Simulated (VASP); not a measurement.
# NiPt (P4/mmm) in VASP: settings compared, part 2 of 3

VASP 6.6.1.

### Step 4. Single point, PBEsol+D3(BJ), collinear spin, ferromagnetic start

This run uses another cell than the first one, of 12.45 Å³/atom.

Input file INCAR:

```
ALGO     = Normal         # electronic algorithm
EDIFF    = 1E-6           # SCF threshold, eV
ENCUT    = 600            # plane-wave cutoff, eV
GGA      = PS             # functional
GGA_COMPAT= F            
ISIF     = 2              # what is computed and relaxed
ISMEAR   = -1             # smearing method
ISPIN    = 2              # spin polarisation
IVDW     = 12             # dispersion correction
LASPH    = T              # aspherical terms in the spheres
LCHARG   = F              # write CHGCAR
LMAXMIX  = 4              # l up to which the mixer works
LORBIT   = 11             # projections on sites
LREAL    = F              # projectors in reciprocal space
LWAVE    = F              # write WAVECAR
MAGMOM   = 1.5 0          # initial moments
NBANDS   = 21             # bands
NELM     = 200            # most SCF steps
PREC     = Accurate       # precision mode
SIGMA    = 0.1            # smearing width, eV
```

Input file KPOINTS:

```
k-points
0
Gamma
  11 11 8
```

Input file POSCAR:

```
NiPt
1.0
    2.6590027190      0.0000000000      0.0000000000
    0.0000000000      2.6590027190      0.0000000000
    0.0000000000      0.0000000000      3.5215851780
Ni Pt
1 1
Direct
    0.5000000000      0.5000000000      0.5000000000
    0.0000000000      0.0000000000      0.0000000000
```

Potentials or basis: VASP PAW PBE potentials, release 64 (Ni, Pt).

Launch:

```console
cat potpaw_PBE.64/Ni/POTCAR potpaw_PBE.64/Pt/POTCAR > POTCAR
mpirun -np 1 vasp_std > vasp.out
```

OUTCAR:

```text
EDIFF = 1E-6
   ENCUT = 600
   GGA = PS
   ISIF = 2
   ISMEAR = -1
   ISPIN = 2
   IVDW = 12
   LASPH = T
   LORBIT = 11
   LREAL = F
   NELM = 200
   PREC = Accurate
 IVDW          = 12

 ion  position               nearest neighbor table
   1  0.500  0.500  0.500-   2 2.58   2 2.58   2 2.58   2 2.58   2 2.58   2 2.58   2 2.58   2 2.58

   2  0.000  0.000  0.000-   1 2.58   1 2.58   1 2.58   1 2.58   1 2.58   1 2.58   1 2.58   1 2.58

  LATTYP: Found a simple tetragonal cell.
 ALAT       =     2.6590027190
 C/A-ratio  =     1.3244007435

  Lattice vectors:

 A1 = (   2.6590027190,   0.0000000000,   0.0000000000)
 A2 = (   0.0000000000,   2.6590027190,   0.0000000000)
 A3 = (   0.0000000000,   0.0000000000,   3.5215851780)

Analysis of symmetry for initial positions (statically):
=====================================================================
 Subroutine PRICEL returns:
 Original cell was already a primitive cell.

 Routine SETGRP: Setting up the symmetry group for a
 simple tetragonal supercell.

 Subroutine GETGRP returns: Found 16 space group operations
 (whereof 16 operations were pure point group operations)
 out of a pool of 16 trial point group operations.

The static configuration has the point symmetry D_4h.

Analysis of symmetry for dynamics (positions and initial velocities):
=====================================================================
 Subroutine PRICEL returns:
 Original cell was already a primitive cell.

 Routine SETGRP: Setting up the symmetry group for a
 simple tetragonal supercell.

 Subroutine GETGRP returns: Found 16 space group operations
 (whereof 16 operations were pure point group operations)
 out of a pool of 16 trial point group operations.

The dynamic configuration has the point symmetry D_4h.

Analysis of structural, dynamic, and magnetic symmetry:
=====================================================================
 Subroutine PRICEL returns:
 Original cell was already a primitive cell.

 Routine SETGRP: Setting up the symmetry group for a
 simple tetragonal supercell.

 Subroutine GETGRP returns: Found 16 space group operations
 (whereof 16 operations were pure point group operations)
 out of a pool of 16 trial point group operations.

The overall configuration has the point symmetry D_4h.

 Subroutine INISYM returns: Found 16 space group operations
 (whereof 16 operations are pure point group operations),
 and found     1 'primitive' translations

----------------------------------------------------------------------------------------

                                     Primitive cell

  volume of cell :      24.8986

  direct lattice vectors                    reciprocal lattice vectors
     2.659002719  0.000000000  0.000000000     0.376080849  0.000000000  0.000000000
     0.000000000  2.659002719  0.000000000     0.000000000  0.376080849  0.000000000
     0.000000000  0.000000000  3.521585178     0.000000000  0.000000000  0.283963031

  length of vectors
     2.659002719  2.659002719  3.521585178     0.376080849  0.376080849  0.283963031

  position of ions in fractional coordinates (direct lattice)
     0.500000000  0.500000000  0.500000000
[... 69 lines left out ...]
   PREC   = accura    normal or accurate (medium, high low for compatibility)
   ISTART =      0    job   : 0-new  1-cont  2-samecut
   ICHARG =      2    charge: 1-file 2-atom 10-const
   ISPIN  =      2    spin polarized calculation?
   LNONCOLLINEAR =      F non collinear calculations
   LSORBIT =      F    spin-orbit coupling
   LASPH  =      T    aspherical Exc in radial PAW
   ENCUT  =  600.0 eV  44.10 Ry    6.64 a.u.   5.31  5.31  7.03*2*pi/ulx,y,z
   NELM   =    200;   NELMIN=  2; NELMDL= -5     # of ELM steps
   EDIFF  = 0.1E-05   stopping-criterion for ELM
   LREAL  =      F    real-space projection
   EDIFFG = 0.1E-04   stopping-criterion for IOM
   NSW    =      0    number of steps for IOM
   IBRION =     -1    ionic relax: 0-MD 1-quasi-New 2-CG
   NFREE  =      0    steps in history (QN), initial steepest desc. (CG)
   ISIF   =      2    stress and relaxation
   ISYM   =      2    0-nonsym 1-usesym 2-fastsym
   POTIM  = 0.5000    time-step for ionic-motion
   TEBEG  =    0.0;   TEEND  =   0.0 temperature during run
   PSTRESS=    0.0 pullay stress
   NELECT =      20.0000    total number of electrons
   NUPDOWN=      -1.0000    fix difference up-down
   EMIN   =  10.00;   EMAX   =-10.00  energy-range for DOS
   EFERMI =   0.00;   METHOD = LEGACY
   ISMEAR =    -1;   SIGMA  =   0.10  broadening in eV -4-tet -1-fermi 0-gaus
   EFERMI_NEDOS =   21; number of points for ismear=-14 and -15
   IALGO  =     38    algorithm
   IMIX   =      4    mixing-type and parameters
     AMIX     =   0.40;   BMIX     =  1.00
     AMIX_MAG =   1.60;   BMIX_MAG =  1.00
  volume/ion in A,a.u.               =      12.45        84.01
  Fermi-wavevector in a.u.,A,eV,Ry     =   1.521807  2.875798 31.509685  2.315897
  Thomas-Fermi vector in A             =   2.630472
   LORBIT       =     11    0 simple, 1 ext, 2 COOP (PROOUT), +10 PAW based schemes
   GGA     = PS    functional components
   LHFCALC =     F    Hartree Fock is set to
   AEXX    =    0.0000 exact exchange contribution
   IVDW    =    12    specifies the selected vdW correction
   LEPSILON=     F    determine dielectric tensor
   LRPA    =     F    only Hartree local field effects (RPA)
 spin polarized calculation
  energy-cutoff  :      600.00
  volume of cell :       24.90
 maximum number of plane-waves:       846
 NGX is ok and might be reduce to    24
   NGX = 11   NGY = 11   NGZ = 15

 number of electron      19.9999992 magnetization       0.5161278

 Free energy of the ion-electron system (eV)
  ---------------------------------------------------
  ext. energy  EPLUGINS =         0.00000000
  ---------------------------------------------------
  free energy    TOTEN  =       -13.31731796 eV

  energy without entropy =      -13.20840689  energy(sigma->0) =      -13.26286242

 E-fermi :  11.0011     XC(G=0): -13.7867

 val. band max:       10.9985513090   @ k =   0.3636   0.0909   0.0000
 cond. band min:      11.0041931851   @ k =   0.2727   0.0909   0.3750
 fundamental gap:      0.0056418761
 Fermi energy:        11.0011008308

 spin component 1

 k-point     1 :       0.0000    0.0000    0.0000
  band No.  band energies     occupation
      1       0.7890      1.00000
      2       4.4585      1.00000
      3       4.5220      1.00000
      4       7.8292      1.00000
      5       7.8292      1.00000
      6       8.8142      1.00000
[... 565 lines left out ...]
     20      36.1277      0.00000
     21      36.2756      0.00000

 [... further k-points ...]

 spin component 2

 k-point     1 :       0.0000    0.0000    0.0000
  band No.  band energies     occupation
      1       0.8055      1.00000
      2       4.5526      1.00000
      3       4.6052      1.00000
      4       8.0760      1.00000
      5       8.0760      1.00000
      6       9.0938      1.00000
[... 565 lines left out ...]
     20      36.1534      0.00000
     21      36.3233      0.00000

 [... further k-points ...]

------------------------ aborting loop because EDIFF is reached ----------------------------------------

 Edisp (eV)   -1.21105

 E8    (eV) :    -0.8149

  FORCE on cell =-STRESS in cart. coord.  units (eV):
  Direction    XX          YY          ZZ          XY          YZ          ZX
  --------------------------------------------------------------------------------------
  -------------------------------------------------------------------------------------
  Total      -0.05553    -0.05553    -0.07021     0.00000     0.00000    -0.00000
  in kB      -3.57300    -3.57300    -4.51807     0.00000     0.00000    -0.00000
  external pressure =       -3.89 kB  Pullay stress =        0.00 kB

 VOLUME and BASIS-vectors are now :
 -----------------------------------------------------------------------------
  energy-cutoff  :      600.00
  volume of cell :       24.90
      direct lattice vectors                 reciprocal lattice vectors
     2.659002719  0.000000000  0.000000000     0.376080849  0.000000000  0.000000000
     0.000000000  2.659002719  0.000000000     0.000000000  0.376080849  0.000000000
     0.000000000  0.000000000  3.521585178     0.000000000  0.000000000  0.283963031

 POSITION                                       TOTAL-FORCE (eV/Angst)
 -----------------------------------------------------------------------------------
      1.32950      1.32950      1.76079         0.000000      0.000000      0.000000
      0.00000      0.00000      0.00000         0.000000      0.000000      0.000000
 -----------------------------------------------------------------------------------
    total drift:                                0.000000      0.000000     -0.000000

  FREE ENERGIE OF THE ION-ELECTRON SYSTEM (eV)
  ---------------------------------------------------
  free  energy   TOTEN  =       -14.5283649860 eV

  energy  without entropy=      -14.4194539202  energy(sigma->0) =      -14.47390945

 total charge

# of ion       s       p       d       tot
------------------------------------------
    1        0.462   0.518   8.356   9.336
    2        0.725   0.710   8.069   9.504
--------------------------------------------------
tot          1.187   1.228  16.424  18.839

 magnetization (x)

# of ion       s       p       d       tot
------------------------------------------
    1       -0.002  -0.004   0.366   0.360
    2       -0.003  -0.011   0.170   0.156
--------------------------------------------------
tot         -0.004  -0.016   0.536   0.516
```

It took 88 s on 1 thread of AMD EPYC 9R45 (Zen 5), shared host; peak memory 0.21 GiB.

Results:

* Free energy: -14.5284 eV
* Pressure: -0.4 GPa
* Net moment: 0.52 μB per cell
* Site moments: Ni +0.36; Pt +0.16 μB
* Valence electrons inside the program's atomic spheres: Ni 9.34; Pt 9.50
* Dispersion energy per atom: -0.606 eV

Stress tensor (GPa, compression positive):
```
-0.36  0.00  0.00
 0.00 -0.36  0.00
 0.00  0.00 -0.45
```

Caveat: the PAW data sets were made with another functional, which shifts forces and pressure a little; spin-orbit coupling is left out, which moves the levels of the heavy elements.

### Step 5. Single point, LDA, collinear spin, ferromagnetic start

This run uses another cell than the first one, of 12.46 Å³/atom.

Input file INCAR:

```
ALGO = Normal
EDIFF = 1E-6
ENCUT = 600
GGA_COMPAT = False
ISIF = 2
ISMEAR = -1
ISPIN = 2
LASPH = True
LCHARG = True
LELF = True
LMAXMIX = 4
LORBIT = 11
LREAL = False
LVHAR = True
LWAVE = False
MAGMOM = 1.5 0
NBANDS = 21
NELM = 200
PREC = Accurate
SIGMA = 0.1
```

KPOINTS is that of step 4.

Input file POSCAR:

```
NiPt
1.0
    2.6627823557      0.0000000000      0.0000000000
    0.0000000000      2.6627823557      0.0000000000
    0.0000000000      0.0000000000      3.5142491820
Ni Pt
1 1
Direct
    0.5000000000      0.5000000000      0.5000000000
    0.0000000000      0.0000000000      0.0000000000
```

Potentials or basis: VASP PAW LDA potentials, release 64 (Ni, Pt).

Launch:

```console
cat potpaw_LDA.64/Ni/POTCAR potpaw_LDA.64/Pt/POTCAR > POTCAR
mpirun -np 1 vasp_std > vasp.out
```

Wall time 79 s (1 thread of AMD EPYC 9R45 (Zen 5), shared host); peak memory 0.19 GiB.

The run converged. Its results:

| Item | Value |
| --- | --- |
| Free energy | -14.3080 eV |
| Pressure | 0.7 GPa |
| Band gap on the k mesh | zero (filled and empty bands overlap) |
| Net moment | 0.01 μB per cell |
| Valence electrons inside the program's atomic spheres | Ni 9.35; Pt 9.50 |

Stress tensor (GPa, compression positive):
```
0.72 0.00 0.00
0.00 0.72 0.00
0.00 0.00 0.52
```

Levels at points of the mesh, in eV from the Fermi level:
Spin up:
| k point | band 7 | band 8 | band 9 | band 10 | band 11 | band 12 | band 13 | band 14 |
| --- | --- | --- | --- | --- | --- | --- | --- | --- |
| (0.00, 0.00, 0.00) | -1.46 | -0.83 | 0.07 | 0.31 | 0.31 | 3.09 | 11.63 | 11.99 |
| (0.00, 0.00, 0.50) | -2.14 | -1.47 | -1.45 | -1.45 | -0.84 | -0.61 | 16.19 | 16.69 |
Spin down:
```tsv
k point	band 7	band 8	band 9	band 10	band 11	band 12	band 13	band 14
(0.00, 0.00, 0.00)	-1.45	-0.82	0.08	0.32	0.32	3.09	11.63	11.99
(0.00, 0.00, 0.50)	-2.13	-1.47	-1.44	-1.44	-0.83	-0.60	16.19	16.69
```

Caveat: spin-orbit coupling is left out, which moves the levels of the heavy elements.

### Step 6. Single point, BLYP+D3(BJ), collinear spin, ferromagnetic start

Input file INCAR:

```
SYSTEM = NiPt
PREC     = Accurate       ! precision mode
ENCUT    = 600            ! plane-wave cutoff, eV
EDIFF    = 1E-6           ! SCF threshold, eV
ISMEAR   = -1             ! smearing method
SIGMA    = 0.1            ! smearing width, eV
LREAL    = .False.        ! projectors in reciprocal space
LASPH    = .True.         ! aspherical terms in the spheres
NELM     = 200            ! most SCF steps
ALGO     = Normal         ! electronic algorithm
ISIF     = 2              ! what is computed and relaxed
LWAVE    = .False.        ! write WAVECAR
LCHARG   = .False.        ! write CHGCAR
ISPIN    = 2              ! spin polarisation
MAGMOM   = 1.5 0          ! initial moments
LORBIT   = 11             ! projections on sites
LMAXMIX  = 4              ! l up to which the mixer works
GGA      = B5             ! functional
ALDAX    = 1.0          
AGGAX    = 1.0          
AGGAC    = 1.0          
ALDAC    = 0.0          
IVDW     = 12             ! dispersion correction
VDW_S6   = 1.0          
VDW_S8   = 2.6996       
VDW_A1   = 0.4298       
VDW_A2   = 4.2359       
NBANDS   = 21             ! bands
GGA_COMPAT= .False.
```

Input file KPOINTS:

```
regular mesh
0
Gamma
  11 11 8
  0 0 0
```

Input file POSCAR:

```
NiPt
1.0
    2.7091663820      0.0000000000      0.0000000000
    0.0000000000      2.7091663820      0.0000000000
    0.0000000000      0.0000000000      3.5736229213
Ni Pt
1 1
Direct
    0.5000000000      0.5000000000      0.5000000000
    0.0000000000      0.0000000000      0.0000000000
```

Potentials or basis: VASP PAW PBE potentials, release 64 (Ni, Pt).

Launch:

```console
cat potpaw_PBE.64/Ni/POTCAR potpaw_PBE.64/Pt/POTCAR > POTCAR
mpirun -np 1 vasp_std > vasp.out
```

It took 73 s on 1 thread of AMD EPYC 9R45 (Zen 5), shared host; peak memory 0.22 GiB.

Results (log left out):

```yaml
Free_energy: -12.5742 eV
Pressure: 0.8 GPa
Net_moment: 0.74 μB per cell
Site_moments: Ni +0.52; Pt +0.23 μB
Valence_electrons_inside_the_program's_atomic_spheres: Ni 9.27; Pt 9.43
Dispersion_energy_per_atom: -1.416 eV
```

Stress tensor (GPa, compression positive):
```
0.88 0.00 0.00
0.00 0.88 0.00
0.00 0.00 0.53
```

Levels at points of the mesh, in eV from the Fermi level:
Spin up:
```tsv
k point	band 7	band 8	band 9	band 10	band 11	band 12	band 13	band 14	band 15	band 16
(0.00, 0.00, 0.00)	-1.60	-1.02	-0.16	0.01	0.01	3.26	11.00	11.83	11.83	18.36
(0.00, 0.00, 0.50)	-2.07	-1.67	-1.67	-1.58	-1.11	-0.70	16.13	16.73	16.84	16.84
```
Spin down:
```tsv
k point	band 7	band 8	band 9	band 10	band 11	band 12	band 13	band 14
(0.00, 0.00, 0.00)	-1.23	-0.71	0.19	0.53	0.53	3.28	11.13	11.87
(0.00, 0.00, 0.50)	-1.90	-1.27	-1.01	-1.01	-0.55	-0.55	16.21	16.76
```

Caveat: the PAW data sets were made with another functional, which shifts forces and pressure a little; spin-orbit coupling is left out, which moves the levels of the heavy elements.

(Part 2 of 3 ends here.)
